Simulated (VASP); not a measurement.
# YS (R-3m) in VASP: a series of runs, part 2 of 2

VASP 6.6.1.

## Step 3: Single point, PBEsol

The input, INCAR:

```
PREC     = Accurate       # precision mode
ENCUT    = 520            # plane-wave cutoff, eV
EDIFF    = 1E-7           # SCF threshold, eV
ISMEAR   = 0              # smearing method
SIGMA    = 0.15           # smearing width, eV
LREAL    = False          # projectors in reciprocal space
LASPH    = True           # aspherical terms in the spheres
NELM     = 100            # most SCF steps
ALGO     = Normal         # electronic algorithm
ISIF     = 2              # what is computed and relaxed
LWAVE    = False          # write WAVECAR
LCHARG   = True           # write CHGCAR
GGA      = PS             # functional
LELF     = True           # ELF
LVHAR    = True         
NBANDS   = 16             # bands
```

The input, KPOINTS:

```
Automatic mesh
0
Gamma
  16 16 16
```

The input, POSCAR:

```
YS
1.0
   -0.2896381291      2.6067431621      2.6067431621
    2.6067431621     -0.2896381291      2.6067431621
    2.6067431621      2.6067431621     -0.2896381291
Y S
1 1
Direct
    0.5000000000      0.5000000000      0.5000000000
    0.0000000000      0.0000000000      0.0000000000
```

Potentials or basis: VASP PAW PBE potentials, release 64 (Y_sv, S).

Started as:

```
> cat potpaw_PBE.64/Y_sv/POTCAR potpaw_PBE.64/S/POTCAR > POTCAR
> mpirun -np 1 vasp_std > vasp.out
```

Run time: 8.5 min. Hardware: 1 thread of Oxide Virtual Turin-like, shared host; peak memory 0.37 GiB.

It converged, with:

```
Free energy : -15.3468 eV
Pressure    : -1.9 GPa
```

Stress tensor (GPa, compression positive):
```
-1.90  3.11  3.11
 3.11 -1.90  3.11
 3.11  3.11 -1.90
```

Levels at points of the mesh, in eV from the Fermi level:
| k point | band 4 | band 5 | band 6 | band 7 | band 8 | band 9 | band 10 | band 11 | band 12 | band 13 |
| --- | --- | --- | --- | --- | --- | --- | --- | --- | --- | --- |
| (0.00, 0.00, 0.00) | -23.08 | -14.98 | -3.41 | -3.41 | -2.80 | -0.70 | -0.70 | 0.48 | 0.97 | 0.97 |
| (0.50, 0.00, 0.00) | -23.13 | -13.70 | -7.07 | -5.22 | -4.35 | 1.86 | 1.88 | 2.34 | 4.20 | 5.34 |
| (0.50, 0.50, 0.00) | -23.20 | -14.27 | -5.46 | -4.34 | -3.53 | -2.23 | 1.85 | 2.39 | 3.78 | 4.18 |
| (0.50, 0.50, 0.50) | -23.26 | -13.47 | -6.91 | -5.71 | -5.71 | 1.79 | 3.11 | 3.54 | 3.54 | 5.54 |

Caveat: the PAW data sets were made with another functional, which shifts forces and pressure a little.

## Step 4: Single point, PBEsol

The input, INCAR:

```
SYSTEM = YS
PREC = Accurate ; ENCUT = 520
EDIFF = 1E-6 ; ISMEAR = 0
SIGMA = 0.15 ; LREAL = .FALSE.
LASPH = .TRUE. ; NELM = 60
ALGO = Normal ; ISIF = 2
LWAVE = .FALSE. ; LCHARG = .FALSE.
GGA = PS ; NBANDS = 16
```

The input, KPOINTS:

```
Automatic mesh
0
G
  16 16 16
  0 0 0
```

The input, POSCAR:

```
YS
1.0
    0.3442498001      2.9261233007      2.9261233007
    2.9261233007      0.3442498001      2.9261233007
    2.9261233007      2.9261233007      0.3442498001
Y S
1 1
Direct
    0.5000000000      0.5000000000      0.5000000000
    0.0000000000      0.0000000000      0.0000000000
```

Potentials or basis: VASP PAW PBE potentials, release 64 (Y_sv, S).

Started as:

```
> cat potpaw_PBE.64/Y_sv/POTCAR potpaw_PBE.64/S/POTCAR > POTCAR
> mpirun -np 1 vasp_std > vasp.out
```

OUTCAR:

```text
SYSTEM = YS
   PREC = Accurate
   ENCUT = 520
   EDIFF = 1E-6
   ISMEAR = 0
   LREAL = .FALSE.
   LASPH = .TRUE.
   NELM = 60
   ISIF = 2
   GGA = PS

 ion  position               nearest neighbor table
   1  0.500  0.500  0.500-   2 2.76   2 2.76   2 2.76   2 2.76   2 2.76   2 2.76
   2  0.000  0.000  0.000-   1 2.76   1 2.76   1 2.76   1 2.76   1 2.76   1 2.76

  LATTYP: Found a trigonal (rhomboedric) cell.
 ALAT       =     4.1524574732
 COS(alpha) =     0.6134020619

  Lattice vectors:

 A1 = (   0.3442498001,   2.9261233007,   2.9261233007)
[... 643 lines left out ...]

  FORCE on cell =-STRESS in cart. coord.  units (eV):
  Direction    XX          YY          ZZ          XY          YZ          ZX
  --------------------------------------------------------------------------------------
  -------------------------------------------------------------------------------------
  Total       -0.3537116     -0.3537116     -0.3537116     -0.9580730     -0.9580730     -0.9580730
  in kB      -13.7196747    -13.7196747    -13.7196747    -37.1614853    -37.1614853    -37.1614853
  external PRESSURE =     -13.7196747 kB  Pullay stress =       0.0000000 kB

 VOLUME and BASIS-vectors are now :
 -----------------------------------------------------------------------------
  energy-cutoff  :      520.00
  volume of cell :       41.31
      direct lattice vectors                 reciprocal lattice vectors
     0.344249800  2.926123301  2.926123301    -0.204416590  0.182899055  0.182899055
     2.926123301  0.344249800  2.926123301     0.182899055 -0.204416590  0.182899055
     2.926123301  2.926123301  0.344249800     0.182899055  0.182899055 -0.204416590

 POSITION                                       TOTAL-FORCE (eV/Angst)
 -----------------------------------------------------------------------------------
      3.09825      3.09825      3.09825        -0.000000      0.000000     -0.000000
      0.00000      0.00000      0.00000         0.000000     -0.000000      0.000000
 -----------------------------------------------------------------------------------
    total drift:                                0.000000     -0.000000      0.000000

  FREE ENERGIE OF THE ION-ELECTRON SYSTEM (eV)
  ---------------------------------------------------
  free  energy   TOTEN  =       -15.3205189101 eV

  energy  without entropy=      -15.3126274769  energy(sigma->0) =      -15.31657319
```

OSZICAR:

```text
N       E                     dE             d eps       ncg     rms          rms(c)
DAV:   1     0.571790400917E+02    0.57179E+02   -0.78012E+03 13352   0.958E+02
DAV:   2    -0.121579097386E+02   -0.69337E+02   -0.65344E+02 17936   0.212E+02
DAV:   3    -0.159879214236E+02   -0.38300E+01   -0.38000E+01 21112   0.370E+01
DAV:   4    -0.160816467259E+02   -0.93725E-01   -0.93696E-01 15816   0.544E+00
DAV:   5    -0.160834991211E+02   -0.18524E-02   -0.18524E-02 19120   0.635E-01    0.260E+01
DAV:   6    -0.153835281213E+02    0.69997E+00   -0.91856E-01 16024   0.615E+00    0.192E+01
DAV:   7    -0.153345024373E+02    0.49026E-01   -0.40517E-01 20528   0.407E+00    0.567E+00
DAV:   8    -0.153214420719E+02    0.13060E-01   -0.88269E-02 16000   0.188E+00    0.497E-01
DAV:   9    -0.153206652978E+02    0.77677E-03   -0.69941E-03 15360   0.562E-01    0.188E-01
DAV:  10    -0.153205165821E+02    0.14872E-03   -0.42038E-04 17472   0.171E-01    0.122E-01
DAV:  11    -0.153205240748E+02   -0.74928E-05   -0.11223E-04 16968   0.755E-02    0.900E-02
DAV:  12    -0.153205194753E+02    0.45996E-05   -0.23385E-05 16240   0.352E-02    0.247E-02
DAV:  13    -0.153205189101E+02    0.56514E-06   -0.18665E-06 12496   0.107E-02
   1 F= -.15320519E+02 E0= -.15316573E+02  d E =-.789143E-02
```

Run time: 6.9 min. Hardware: 1 thread of Oxide Virtual Turin-like, shared host; peak memory 0.4 GiB.

Results:

| Quantity | Value |
| --- | --- |
| Free energy | -15.3205 eV |
| Pressure | -1.4 GPa |

Levels at points of the mesh, in eV from the Fermi level:
```csv
k point,band 7,band 8,band 9,band 10,band 11,band 12
"(0.00, 0.00, 0.00)",-2.74,-2.74,-1.40,0.40,0.40,1.20
"(0.50, 0.00, 0.00)",-5.67,-4.61,1.17,2.09,3.94,4.18
"(0.50, 0.50, 0.00)",-4.19,-3.46,-2.23,1.93,2.38,3.53
"(0.50, 0.50, 0.50)",-4.16,-4.16,1.93,2.43,2.43,2.82
```

Caveat: the PAW data sets were made with another functional, which shifts forces and pressure a little.

## Step 5: The runs side by side

```tsv
cell	gap on the mesh (eV)	pressure (GPa)
a = 3.483 Å, angles 82.7°, 2 atoms	none	-5.4
a = 3.698 Å, angles 67.3°, 2 atoms	none	-1.9
a = 4.152 Å, angles 52.2°, 2 atoms	none	-1.4
```

Alike in all rows: task single point; level PBEsol; potentials or basis VASP PAW PBE potentials, release 64 (Y_sv, S); no spin polarisation; k mesh 16 × 16 × 16; cutoff (eV) 520; smearing gaussian 0.15 eV.

Caveats: the PAW data sets were made with another functional, which shifts forces and pressure a little.

Absolute energies hang on the potentials; compare differences alone.
